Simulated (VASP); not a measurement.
Write the native input for VASP 6.6.1 that does the following.

| Property | Result |
| --- | --- |
| Task | single point |
| Functional | r2SCAN |
| Potentials or basis | VASP PAW PBE potentials, release 64 (Be, Fe, Ge_d) |
| Cutoff | 520 eV |
| k mesh | 10 × 10 × 10 |
| Occupations | gaussian, width 0.1 eV |
| Spin | no spin polarisation |
| Dipole correction | no |
| Further INCAR settings | ALGO = Normal; EDIFF = 1e-06; NBANDS = 24 |

Crystal: Be4FeGe.

```
Be Fe Ge
1.0
     0.00000    2.96684    2.96684
     2.96684    0.00000    2.96684
     2.96684    2.96684    0.00000
Be Fe Ge
4 1 1
Direct
  0.37613 0.37613 0.37613
  0.87160 0.37613 0.37613
  0.37613 0.37613 0.87160
  0.37613 0.87160 0.37613
  0.75000 0.75000 0.75000
  0.00000 0.00000 0.00000
```

The cell comes from a database or a generator and needn't be the stable form of this composition.

The input as run:

POSCAR

```
Be4FeGe
1.0
    0.0000000000      2.9668358406      2.9668358406
    2.9668358406      0.0000000000      2.9668358406
    2.9668358406      2.9668358406      0.0000000000
Be Fe Ge
4 1 1
Direct
    0.3761346499      0.3761346499      0.3761346499
    0.8715960502      0.3761346499      0.3761346499
    0.3761346499      0.3761346499      0.8715960502
    0.3761346499      0.8715960502      0.3761346499
    0.7500000000      0.7500000000      0.7500000000
    0.0000000000      0.0000000000      0.0000000000
```

INCAR.step1

```
ALGO     = Normal         # electronic algorithm
EDIFF    = 1E-4           # SCF threshold, eV
ENCUT    = 520            # plane-wave cutoff, eV
GGA      = PE             # functional
ISMEAR   = 0              # smearing method
LASPH    = T              # aspherical terms in the spheres
LCHARG   = F              # write CHGCAR
LREAL    = F              # projectors in reciprocal space
LWAVE    = T              # write WAVECAR
NBANDS   = 24             # bands
NELM     = 100            # most SCF steps
PREC     = Accurate       # precision mode
SIGMA    = 0.1            # smearing width, eV
```

INCAR.step2

```
ALGO     = Normal         # electronic algorithm
EDIFF    = 1E-6           # SCF threshold, eV
ENCUT    = 520            # plane-wave cutoff, eV
ISIF     = 2              # what is computed and relaxed
ISMEAR   = 0              # smearing method
ISTART   = 1            
LASPH    = T              # aspherical terms in the spheres
LCHARG   = T              # write CHGCAR
LELF     = T              # ELF
LMIXTAU  = T            
LREAL    = F              # projectors in reciprocal space
LVHAR    = T            
LWAVE    = F              # write WAVECAR
METAGGA  = R2SCAN         # meta-GGA
NBANDS   = 24             # bands
NELM     = 100            # most SCF steps
PREC     = Accurate       # precision mode
SIGMA    = 0.1            # smearing width, eV
```

KPOINTS

```
k-points
0
Gamma
  10 10 10
```

Potentials or basis: VASP PAW PBE potentials, release 64 (Be, Fe, Ge_d).

Command:

```console
$ cat potpaw_PBE.64/Be/POTCAR potpaw_PBE.64/Fe/POTCAR potpaw_PBE.64/Ge_d/POTCAR > POTCAR
$ cp INCAR.step1 INCAR
$ mpirun -np 1 vasp_std > vasp.out
$ cp INCAR.step2 INCAR
$ mpirun -np 1 vasp_std > vasp.out
```

It gave:

| Item | Value |
| --- | --- |
| Pressure | 0.2 GPa |
| Band gap on the k mesh | none (metal or under the smearing width) |

Caveat: the PAW data sets were made with another functional, which shifts forces and pressure a little.

It took 110 s on 1 thread of Intel(R) Xeon(R) Platinum 8488C (Sapphire Rapids) (shared host), peak memory 0.22 GiB.
